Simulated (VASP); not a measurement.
## Ga2Cu: band structure with PBE+D4

Crystal: Ga2Cu.

```xyz
3
Lattice="2.7119 0.0000 0.0000 0.0000 2.7119 0.0000 0.0000 0.0000 5.5954" Properties=species:S:1:pos:R:3 pbc="T T T"
Ga    1.3560    1.3560    3.9448
Ga    1.3560    1.3560    1.6506
Cu    0.0000    0.0000    0.0000
```

The cell isn't the ideal one: volume scaled by 0.88.

```json
{"Program": "VASP 6.6.1", "Task": "band structure", "Functional": "PBE", "Dispersion": "D4", "Potentials or basis": "VASP PAW PBE potentials, release 64 (Ga_d, Cu)", "Cutoff": "520 eV", "k mesh": "7 × 7 × 4", "Occupations": "methfessel-paxton 2, width 0.02 eV", "Spin": "spin-orbit coupling, no magnetisation", "Further INCAR settings": "ALGO = Normal; EDIFF = 1e-07"}
```

| Property | Result |
| --- | --- |
| Dispersion energy per atom | -0.591 eV |

It took 3.6 min on 1 thread of Intel(R) Xeon(R) Platinum 8559C (Emerald Rapids) (shared host), peak memory 0.44 GiB.

Caveat: the log is that of the step along the path at fixed density, whose energy, stress, charges and moments have no meaning.
